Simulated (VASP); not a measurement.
# CrB2 (P6/mmm) in VASP: further runs, part 2 of 2

VASP 6.6.1.

## (3) Single point, PBEsol+D3(BJ), collinear spin, ferromagnetic start

File INCAR:

```
PREC = Accurate
ENCUT = 500
EDIFF = 1E-6
ISMEAR = 1
SIGMA = 0.1
LREAL = F
LASPH = T
NELM = 200
ALGO = Normal
ISIF = 2
LWAVE = F
LCHARG = F
ISPIN = 2
MAGMOM = 2.21 -0.02 -0.02
LORBIT = 11
NUPDOWN = 2.2
LMAXMIX = 4
GGA = PS
IVDW = 12
NBANDS = 20
GGA_COMPAT = F
```

File KPOINTS:

```
regular mesh
0
Gamma
  8 8 7
```

File POSCAR:

```
CrB2
1.0
    2.9700000000      0.0000000000      0.0000000000
   -1.4850000000      2.5720954492      0.0000000000
    0.0000000000      0.0000000000      3.0700000000
Cr B
1 2
Direct
    0.0000000000      0.0000000000      0.0000000000
    0.3333333333      0.6666666667      0.5000000000
    0.6666666667      0.3333333333      0.5000000000
```

Potentials or basis: VASP PAW PBE potentials, release 64 (Cr_pv, B).

The run is started by

```console
cat potpaw_PBE.64/Cr_pv/POTCAR potpaw_PBE.64/B/POTCAR > POTCAR
mpirun -np 1 vasp_std > vasp.out
```

OUTCAR:

```text
PREC = Accurate
   ENCUT = 500
   EDIFF = 1E-6
   ISMEAR = 1
   LREAL = F
   LASPH = T
   NELM = 200
   ISIF = 2
   ISPIN = 2
   LORBIT = 11
   NUPDOWN = 2.2
   GGA = PS
   IVDW = 12
 IVDW          = 12

 ion  position               nearest neighbor table
   1  0.000  0.000  0.000-   2 2.30   3 2.30   2 2.30   3 2.30   2 2.30   2 2.30   3 2.30   3 2.30
                             3 2.30   3 2.30   2 2.30   2 2.30
   2  0.333  0.667  0.500-   3 1.71   3 1.71   3 1.71   1 2.30   1 2.30   1 2.30   1 2.30   1 2.30
                             1 2.30
   3  0.667  0.333  0.500-   2 1.71   2 1.71   2 1.71   1 2.30   1 2.30   1 2.30   1 2.30   1 2.30
                             1 2.30

  LATTYP: Found a hexagonal cell.
 ALAT       =     2.9700000000
 C/A-ratio  =     1.0336700337

  Lattice vectors:

 A1 = (   2.9700000000,   0.0000000000,   0.0000000000)
 A2 = (  -1.4850000000,   2.5720954492,   0.0000000000)
 A3 = (   0.0000000000,   0.0000000000,   3.0700000000)

Analysis of symmetry for initial positions (statically):
=====================================================================
 Subroutine PRICEL returns:
 Original cell was already a primitive cell.

 Routine SETGRP: Setting up the symmetry group for a
 hexagonal supercell.

 Subroutine GETGRP returns: Found 24 space group operations
 (whereof 24 operations were pure point group operations)
 out of a pool of 24 trial point group operations.

The static configuration has the point symmetry D_6h.

Analysis of symmetry for dynamics (positions and initial velocities):
=====================================================================
 Subroutine PRICEL returns:
 Original cell was already a primitive cell.

 Routine SETGRP: Setting up the symmetry group for a
 hexagonal supercell.

 Subroutine GETGRP returns: Found 24 space group operations
 (whereof 24 operations were pure point group operations)
 out of a pool of 24 trial point group operations.

The dynamic configuration has the point symmetry D_6h.
[... 160 lines left out ...]
  free energy    TOTEN  =       -25.21372870 eV

  energy without entropy =      -25.21306882  energy(sigma->0) =      -25.21350874

 E-fermi :   9.2759     XC(G=0): -13.2804

 val. band max:       10.3257391235   @ k =   0.1250  -0.0000   0.4286
 cond. band min:       9.3655875696   @ k =   0.0000   0.0000   0.4286
 fundamental gap:     -0.9601515539
 Fermi energy:        10.3427802532

 spin component 1

 k-point     1 :       0.0000    0.0000    0.0000
  band No.  band energies     occupation
      1     -33.9194      1.00000
      2     -33.7469      1.00000
      3     -33.7469      1.00000
      4      -4.5074      1.00000
      5       6.3017      1.00000
      6       6.3017      1.00000
[... 541 lines left out ...]
     19      24.4156      0.00000
     20      25.2935      0.00000

 [... further k-points ...]

 spin component 2

 k-point     1 :       0.0000    0.0000    0.0000
  band No.  band energies     occupation
      1     -31.7006      1.00000
      2     -31.5419      1.00000
      3     -31.5419      1.00000
      4      -4.3406      1.00000
      5       7.1035      1.00000
      6       7.1035      1.00000
[... 541 lines left out ...]
     19      24.7665      0.00000
     20      25.5947      0.00000

 [... further k-points ...]

------------------------ aborting loop because EDIFF is reached ----------------------------------------

 Edisp (eV)   -0.82845

 E8    (eV) :    -0.5051

  FORCE on cell =-STRESS in cart. coord.  units (eV):
  Direction    XX          YY          ZZ          XY          YZ          ZX
  --------------------------------------------------------------------------------------
  -------------------------------------------------------------------------------------
  Total      -0.70579    -0.70579    -1.43000     0.00000     0.00000     0.00000
  in kB     -48.21737   -48.21737   -97.69308     0.00000     0.00000     0.00000
  external pressure =      -64.71 kB  Pullay stress =        0.00 kB

 VOLUME and BASIS-vectors are now :
 -----------------------------------------------------------------------------
  energy-cutoff  :      500.00
  volume of cell :       23.45
      direct lattice vectors                 reciprocal lattice vectors
     2.970000000  0.000000000  0.000000000     0.336700337  0.194394030  0.000000000
    -1.485000000  2.572095449  0.000000000     0.000000000  0.388788060  0.000000000
     0.000000000  0.000000000  3.070000000     0.000000000  0.000000000  0.325732899

 POSITION                                       TOTAL-FORCE (eV/Angst)
 -----------------------------------------------------------------------------------
      0.00000      0.00000      0.00000        -0.000000      0.000000      0.000000
     -0.00000      1.71473      1.53500        -0.000000     -0.000000     -0.000000
      1.48500      0.85737      1.53500         0.000000      0.000000      0.000000
 -----------------------------------------------------------------------------------
    total drift:                               -0.000000      0.000000      0.000000

  FREE ENERGIE OF THE ION-ELECTRON SYSTEM (eV)
  ---------------------------------------------------
  free  energy   TOTEN  =       -26.0421790275 eV

  energy  without entropy=      -26.0415191493  energy(sigma->0) =      -26.04195907

 total charge

# of ion       s       p       d       tot
------------------------------------------
    1        0.276   6.354   4.348  10.979
    2        0.686   1.345   0.000   2.031
    3        0.686   1.345   0.000   2.031
--------------------------------------------------
tot          1.648   9.044   4.348  15.040

 magnetization (x)

# of ion       s       p       d       tot
------------------------------------------
    1        0.010   0.017   2.148   2.175
    2       -0.008  -0.018   0.000  -0.027
    3       -0.008  -0.018   0.000  -0.027
--------------------------------------------------
tot         -0.006  -0.020   2.148   2.121
```

It took 17 s on 1 thread of Intel Xeon Platinum 8375C at 2.90GHz (Ice Lake), shared host; peak memory 0.18 GiB.

Results:

```
Free energy                                           : -26.0422 eV
Pressure                                              : -6.5 GPa
Net moment                                            : 2.20 μB per cell
Site moments                                          : Cr +2.17; B -0.03 μB
Valence electrons inside the program's atomic spheres : Cr 10.98; B 2.03
Dispersion energy per atom                            : -0.276 eV
```

Caveat: the cell stands under tension; the PAW data sets were made with another functional, which shifts forces and pressure a little; the total moment is fixed, so each spin has its own Fermi level and the state may be an excited one; a cell with one magnetic atom can't hold antiferromagnetic order, which such compounds often take.

## (4) Single point, PBEsol+D3(BJ), collinear spin, ferromagnetic start

File INCAR:

```
SYSTEM = CrB2
PREC = Accurate
ENCUT = 500
EDIFF = 1E-6
ISMEAR = 1
SIGMA = 0.1
LREAL = .False.
LASPH = .True.
NELM = 200
ALGO = Normal
ISIF = 2
LWAVE = .False.
LCHARG = .True.
ISPIN = 2
MAGMOM = 2.71 0.02 0.02
LORBIT = 11
NUPDOWN = 2.9
LMAXMIX = 4
GGA = PS
IVDW = 12
LELF = .True.
LVHAR = .True.
NBANDS = 20
GGA_COMPAT = .False.
```

File KPOINTS:

```
Automatic mesh
0
Gamma
  8 8 7
  0 0 0
```

POSCAR is that of step 3.

The run is started by

```console
cat potpaw_PBE.64/Cr_pv/POTCAR potpaw_PBE.64/B/POTCAR > POTCAR
mpirun -np 1 vasp_std > vasp.out
```

It took 18 s on 1 thread of Intel Xeon Platinum 8375C at 2.90GHz (Ice Lake), shared host; peak memory 0.18 GiB.

The run converged. Its results:

```yaml
Free_energy: -25.4919 eV
Pressure: 5.3 GPa
Net_moment: 2.90 μB per cell
Site_moments: Cr +2.69; B +0.02 μB
Valence_electrons_inside_the_program's_atomic_spheres: Cr 10.98; B 2.05
Dispersion_energy_per_atom: -0.276 eV
```

Stress tensor (GPa, compression positive):
```
6.02 0.00 0.00
0.00 6.02 0.00
0.00 0.00 3.85
```

Caveat: the cell stands under pressure; the PAW data sets were made with another functional, which shifts forces and pressure a little; the total moment is fixed, so each spin has its own Fermi level and the state may be an excited one; a cell with one magnetic atom can't hold antiferromagnetic order, which such compounds often take.

## (5) Single point, PBEsol+D3(BJ), collinear spin, ferromagnetic start

File INCAR:

```
  PREC = Accurate
  ENCUT = 500
  EDIFF = 1E-6
  ISMEAR = 1
  SIGMA = 0.1
  LREAL = F
  LASPH = T
  NELM = 200
  ALGO = Normal
  ISIF = 2
  LWAVE = F
  LCHARG = F
  ISPIN = 2
  MAGMOM = 3.13 0.07 0.07
  LORBIT = 11
  NUPDOWN = 3.6
  LMAXMIX = 4
  GGA = PS
  IVDW = 12
  NBANDS = 20
  GGA_COMPAT = F
```

File KPOINTS:

```
Automatic mesh
0
Gamma
  8 8 7
```

POSCAR is that of step 4.

The run is started by

```console
cat potpaw_PBE.64/Cr_pv/POTCAR potpaw_PBE.64/B/POTCAR > POTCAR
mpirun -np 1 vasp_std > vasp.out
```

It took 16 s on 1 thread of Intel Xeon Platinum 8375C at 2.90GHz (Ice Lake), shared host; peak memory 0.18 GiB.

It converged, with:

```yaml
Free_energy: -24.5060 eV
Pressure: 20.5 GPa
Net_moment: 3.60 μB per cell
Site_moments: Cr +3.14; B +0.08 μB
Valence_electrons_inside_the_program's_atomic_spheres: Cr 10.98; B 2.06
Dispersion_energy_per_atom: -0.276 eV
```

Stress tensor (GPa, compression positive):
```
18.17  0.00  0.00
 0.00 18.17  0.00
 0.00  0.00 25.12
```

Caveat: the stress differs along the axes, from 18 to 25 GPa; the PAW data sets were made with another functional, which shifts forces and pressure a little; the total moment is fixed, so each spin has its own Fermi level and the state may be an excited one; a cell with one magnetic atom can't hold antiferromagnetic order, which such compounds often take.

## (6) Summary

| fixed moment (μB) | pressure (GPa) | moment (μB) |
| --- | --- | --- |
| 1.4 | -15.2 | 1.40 |
| 2.2 | -6.5 | 2.20 |
| 2.9 | 5.3 | 2.90 |
| 3.6 | 20.5 | 3.60 |

Alike in all rows: task single point; level PBEsol+D3(BJ); potentials or basis VASP PAW PBE potentials, release 64 (Cr_pv, B); spin collinear, ferromagnetic start; cell as given; k mesh 8 × 8 × 7; cutoff (eV) 500; smearing methfessel-paxton 0.1 eV.

Caveats: the PAW data sets were made with another functional, which shifts forces and pressure a little; the total moment is fixed, so each spin has its own Fermi level and the state may be an excited one; a cell with one magnetic atom can't hold antiferromagnetic order, which such compounds often take; the stress differs along the axes, from -19 to -13 GPa (at least some runs); the cell stands under tension (at least some runs); the cell stands under pressure (at least some runs); the stress differs along the axes, from 18 to 25 GPa (at least some runs).

Total energies depend on the potentials used, so only differences within one code and one set of settings carry meaning.
